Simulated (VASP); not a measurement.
# La3In: the relaxed cell at several levels

How close do the usual functionals, with and without dispersion, come to the cell of La3In? The levels: PBEsol, LDA, PBE, r2SCAN and PBEsol + D3(BJ). LASPH is on for some levels and off for others; the table marks which. The start is a cell from a database of measured crystal structures.

Calculated with VASP 6.6.1; PBEsol; plane waves and PAW (La, In_d), in the first sound run; inputs show where later runs differ.

**Measured values to reproduce.**

For La3In, cubic Cu3Au type (ground flux-grown single crystals), “Interstitial anionic electrons involved superconductivity and T-linear resistivity behavior in electride La3In” (2024, arxiv:2410.10443) gives, by powder X-ray diffraction: lattice constant a (cubic lattice parameter) 5.0785 ± 0.0003 Å [measurement temperature not stated; ground flux-grown crystals].

Report form: the programs' logs are mostly left out.

## 1. Set-up

Before any relaxation, the start is as follows. The structure is cubic, space group Pm-3m (No. 221). Conventional cell: a = 5.085 Å, b = 5.085 Å, c = 5.085 Å, α = 90.00°, β = 90.00°, γ = 90.00°. La has 8 La at 3.60 Å and 4 In at 3.60 Å nearest. Nearest to In lie 12 La at 3.60 Å. Farther neighbours are not listed.

## 2. Relaxation with PBEsol

Properties are meant for the cell that this level of theory prefers, so cell and atoms are relaxed first (ISIF = 3) until forces and stress are small; EDIFFG sets the threshold. PBEsol restores the gradient expansion of exchange and is tuned for the cells of solids.

Input file INCAR:

```
SYSTEM = La3In
PREC = Accurate
ENCUT = 520
EDIFF = 1E-06
NELM = 100
ISMEAR = -1
SIGMA = 0.05
LREAL = .FALSE.
ALGO = Normal
GGA = PS
NBANDS = 29
LORBIT = 11
LWAVE = .FALSE.
LCHARG = .FALSE.
KPAR = 2
IBRION = 2
NSW = 60
ISIF = 3
EDIFFG = -0.01
```

Input file POSCAR:

```
La3In
1.0
    5.0854000000      0.0000000000      0.0000000000
    0.0000000000      5.0854000000      0.0000000000
    0.0000000000      0.0000000000      5.0854000000
La In
3 1
Direct
    0.0000000000      0.5000000000      0.5000000000
    0.5000000000      0.0000000000      0.5000000000
    0.5000000000      0.5000000000      0.0000000000
    0.0000000000      0.0000000000      0.0000000000
```

Input file KPOINTS:

```
Automatic mesh
0
Gamma
4 4 4
0 0 0
```

PAW data sets: La and In_d (PBE family, release 64).

Command:

```
$ mpirun -np 2 vasp_std
```

It took 1.8 min on 2 MPI ranks of AMD EPYC 7R43, shared host; peak memory 0.46 GiB.

The k-mesh is coarse for a metal. The PAW data sets were made with PBE, which is usual practice but a small mismatch for other functionals. The run keeps the 48 symmetry operations of its start, so it cannot find a distortion of lower symmetry.

Relaxation path:

```tsv
step	energy less that of the first step (eV)	largest force (eV/Å)	pressure (GPa)	volume (Å³)
1	0.0000	0.0000	-2.70	131.52
2	-0.0752	0.0000	0.58	121.26
3	-0.0779	0.0000	0.00	122.77
```

```tsv
conventional cell, symmetrised	before	after	change
a (Å)	5.085	4.970	-2.3 %
b (Å)	5.085	4.970	-2.3 %
c (Å)	5.085	4.970	-2.3 %
volume (Å³/atom)	32.88	30.69	-6.7 %
```

Final coordinates:

```
La In
1.0
     4.97007    0.00000    0.00000
     0.00000    4.97007    0.00000
     0.00000    0.00000    4.97007
La In
3 1
Direct
  0.00000 0.50000 0.50000
  0.50000 0.00000 0.50000
  0.50000 0.50000 0.00000
  0.00000 0.00000 0.00000
```

Numbers from this step:

```yaml
electrons: 46
bands: 29
irreducible_k_points: 10
symmetry_operations: 48
free_energy_toten: -20.30 eV
energy_at_zero_smearing: -20.27 eV
fermi_energy: 8.633 eV
pressure: -3.71e-4 GPa
metallic: yes
scf_cycles_over_all_ionic_steps: 39
```

It ends with forces that vanish by symmetry and a pressure of 0.00 GPa. The volume lies -6.7 % from that of the database's start, which holds the thermal and zero-point expansion of its experiment. The conventional cell has a = 4.970 Å.

## 3. Relaxation with LDA

This step: LDA; plane waves and PAW (La, In_d) (VASP 6.6.1).

LDA, the lowest rung, knows the local density alone.

INCAR: that of step 2 with these lines changed.

```diff
@@ -9,3 +9,3 @@
 ALGO = Normal
-GGA = PS
+GGA = CA
 NBANDS = 29
```

POSCAR is that of step 2.

KPOINTS is that of step 2.

Command:

```
$ mpirun -np 2 vasp_std
```

Elapsed: 80 s, on 2 MPI ranks; peak memory 0.35 GiB; 2.6 min of CPU time.

The PAW data sets were made with PBE, though LDA sets exist; this is a small mismatch. After so large a change of volume the plane waves of the start cell no longer fit, so the final stress carries a basis-set error.

The steps of the relaxation:

```tsv
step	energy less that of the first step (eV)	largest force (eV/Å)	pressure (GPa)	volume (Å³)
1	0.0000	0.0000	-4.19	131.52
2	-0.1761	0.0000	1.19	115.82
3	-0.1858	0.0000	-0.01	118.46
```

```tsv
conventional cell, symmetrised	before	after	change
a (Å)	5.085	4.911	-3.4 %
b (Å)	5.085	4.911	-3.4 %
c (Å)	5.085	4.911	-3.4 %
volume (Å³/atom)	32.88	29.62	-9.9 %
```

The relaxed structure:

```xyz
4
Lattice="4.9112 0.0000 0.0000 0.0000 4.9112 0.0000 0.0000 0.0000 4.9112" Properties=species:S:1:pos:R:3 pbc="T T T"
La    0.0000    2.4556    2.4556
La    2.4556    0.0000    2.4556
La    2.4556    2.4556    0.0000
In    0.0000    0.0000    0.0000
```

Numbers from this step:

* free energy (TOTEN): -21.43 eV
* energy at zero smearing: -21.40 eV
* Fermi energy: 8.894 eV
* pressure: -0.005202 GPa
* SCF cycles over all ionic steps: 34

It ends at 29.62 Å³/atom, -9.9 % from the start, with -0.01 GPa left. The conventional cell has a = 4.911 Å.

## 4. Relaxation with PBE

This step: PBE; plane waves and PAW (La, In_d) (VASP 6.6.1).

PBE, the usual starting point, adds the gradient of the density.

INCAR: that of step 3 with these lines changed.

```diff
@@ -9,3 +9,3 @@
 ALGO = Normal
-GGA = CA
+GGA = PE
 NBANDS = 29
```

POSCAR is that of step 3.

KPOINTS is that of step 3.

Command:

```
$ mpirun -np 2 vasp_std
```

Elapsed: 52 s, on 2 MPI ranks; peak memory 0.45 GiB; 1.7 min of CPU time.

Relaxation path:

```tsv
step	energy less that of the first step (eV)	largest force (eV/Å)	pressure (GPa)	volume (Å³)
1	0.0000	0.0000	-0.20	131.52
2	-0.0004	0.0000	0.03	130.73
```

```tsv
conventional cell, symmetrised	before	after	change
a (Å)	5.085	5.075	-0.2 %
b (Å)	5.085	5.075	-0.2 %
c (Å)	5.085	5.075	-0.2 %
volume (Å³/atom)	32.88	32.68	-0.6 %
```

The relaxed structure:

```
La In
1.0
     5.07532    0.00000    0.00000
     0.00000    5.07532    0.00000
     0.00000    0.00000    5.07532
La In
3 1
Direct
  0.00000 0.50000 0.50000
  0.50000 0.00000 0.50000
  0.50000 0.50000 0.00000
  0.00000 0.00000 0.00000
```

It ends at 32.68 Å³/atom, -0.6 % from the start, with 0.03 GPa left. The conventional cell has a = 5.075 Å.

## 5. Relaxation with r2SCAN

This step: r2SCAN; plane waves and PAW (La, In_d) (VASP 6.6.1).

r2SCAN adds the kinetic-energy density, costs more than a GGA and is run with LASPH.

INCAR: that of step 4 with these lines changed.

```diff
@@ -9,3 +9,4 @@
 ALGO = Normal
-GGA = PE
+METAGGA = R2SCAN
+LASPH = .TRUE.
 NBANDS = 29
```

POSCAR is that of step 4.

KPOINTS is that of step 4.

Command:

```
$ mpirun -np 2 vasp_std
```

Wall time 4.5 min (2 MPI ranks); peak memory 0.48 GiB; 8.9 min of CPU time.

Step by step:

```tsv
step	energy less that of the first step (eV)	largest force (eV/Å)	pressure (GPa)	volume (Å³)
1	0.0000	0.0000	-0.33	131.52
2	-0.0011	0.0000	0.07	130.21
3	-0.0012	0.0000	0.00	130.42
```

```tsv
conventional cell, symmetrised	before	after	change
a (Å)	5.085	5.071	-0.3 %
b (Å)	5.085	5.071	-0.3 %
c (Å)	5.085	5.071	-0.3 %
volume (Å³/atom)	32.88	32.60	-0.8 %
```

Final coordinates:

```
La In
1.0
     5.07120    0.00000    0.00000
     0.00000    5.07120    0.00000
     0.00000    0.00000    5.07120
La In
3 1
Direct
  0.00000 0.50000 0.50000
  0.50000 0.00000 0.50000
  0.50000 0.50000 0.00000
  0.00000 0.00000 0.00000
```

It ends at 32.60 Å³/atom, -0.8 % from the start, with 0.00 GPa left. The conventional cell has a = 5.071 Å.

## 6. Relaxation with PBEsol + D3(BJ)

This step: PBEsol with D3(BJ); plane waves and PAW (La, In_d) (VASP 6.6.1).

A dispersion term adds the long-range attraction that semilocal functionals lack. D3 with Becke-Johnson damping keeps a finite attraction at short range.

INCAR: that of step 5 with these lines changed.

```diff
@@ -9,4 +9,4 @@
 ALGO = Normal
-METAGGA = R2SCAN
-LASPH = .TRUE.
+GGA = PS
+IVDW = 12
 NBANDS = 29
```

POSCAR is that of step 5.

KPOINTS is that of step 5.

Command:

```
$ mpirun -np 2 vasp_std
```

Elapsed: 88 s, on 2 MPI ranks; peak memory 0.49 GiB; 2.9 min of CPU time.

Dispersion corrections of this kind ignore metallic screening and tend to overbind metals.

It ends at 28.84 Å³/atom, -12.3 % from the start, with 0.01 GPa left. The conventional cell has a = 4.868 Å. That is far more than a functional's usual error. Against plain PBEsol, the dispersion term moves a by -2.1 %.

## 7. The cells as a table

This step: relaxed cells at several levels; plane waves and PAW (VASP 6.6.1).

This step runs nothing: it gathers the runs above.

Lengths are those of the conventional cell; cost is the wall time of each run, as given at its step, times its ranks, without the set-up around it; LASPH differs between rows, which moves results and costs too. Results by level, by row:

```tsv
level	volume (Å³/atom)	change from the start (%)	a (Å)	cost (core minutes)	LASPH
PBEsol	30.69	-6.7	4.97	3.67	off
LDA	29.62	-9.9	4.911	2.67	off
PBE	32.68	-0.6	5.075	1.73	off
r2SCAN	32.6	-0.8	5.071	8.97	on
PBEsol + D3(BJ)	28.84	-12.3	4.868	2.93	off
```

## 8. Outcome

| Property | Result |
| --- | --- |
| volume, PBEsol | 30.69 Å³/atom |
| volume, LDA | 29.62 Å³/atom |
| volume, PBE | 32.68 Å³/atom |
| volume, r2SCAN | 32.60 Å³/atom |
| volume, PBEsol + D3(BJ) | 28.84 Å³/atom |

In words: For La3In the levels give volumes between 28.84 Å³/atom (PBEsol + D3(BJ)) and 32.68 Å³/atom (PBE), a spread of 13.3 %, while the cost of the finished runs spans a factor of 5.2. Within 1 % of experiment on every length: PBE and r2SCAN. The nearest, PBE, is among the cheap ones. Thermal and zero-point expansion, often some tenths of a per cent in length, bear on this order: with the measured lengths lowered by an assumed 0.4 % the nearest becomes r2SCAN. The costs hold the number of ionic steps as well as the price of the functional. Adding D3(BJ) to PBEsol changes the volume by -6.0 % (a by -2.1 %). Pairwise corrections of the D and TS kind ignore the screening in a metal, so they may overbind here. Within 0.02 Å all end in space group Pm-3m; the runs can't lower the symmetry of the start. The k-sampling is coarse for a metal, so the Fermi level, pressures and the shape of the cell carry errors. LASPH is on for some levels and off for others, so differences between them are not the functional's alone. Each is a single relaxation on the plane waves of the start cell, so larger changes of volume carry a basis-set error that was not tested here.

Calculation against experiment:

| quantity | measured | PBEsol | LDA | PBE | r2SCAN | PBEsol + D3(BJ) |
| --- | --- | --- | --- | --- | --- | --- |
| lattice constant a (Å) | 5.0785 | 4.970 (-2.1 %) | 4.911 (-3.3 %) | 5.075 (-0.1 %) | 5.071 (-0.1 %) | 4.868 (-4.1 %) |

Measured values from arxiv:2410.10443 (2024).

Verdict: For the lattice constant a, of the levels listed nearest comes PBE (-0.1 %, good agreement) and farthest PBEsol + D3(BJ) (-4.1 %, a clear miss). The grades are ours: good and fair within 0.7 and 1.5 % for the lattice constant a. For lattice constants the calculation has a static lattice, without zero-point motion or thermal expansion.

[Lines on the potential files, build, host, timing and source positions are cut from VASP's logs without a mark.]

[Logs are printed without paths, hosts, clocks, repeated set-up lines and the standing remarks that a program may print on its own settings, such as how far it seeks lower states.]

[Hosts, paths, dates, database ids (printed as entryN), source tags and the programs' standing remarks are cut or masked in the printed files.]

[A measured line is paired with the nearest computed mode of its activity, which favours agreement.]

[In band tables of VASP the shares of atoms and orbitals are scaled to a sum of 1 inside the atoms' spheres.]
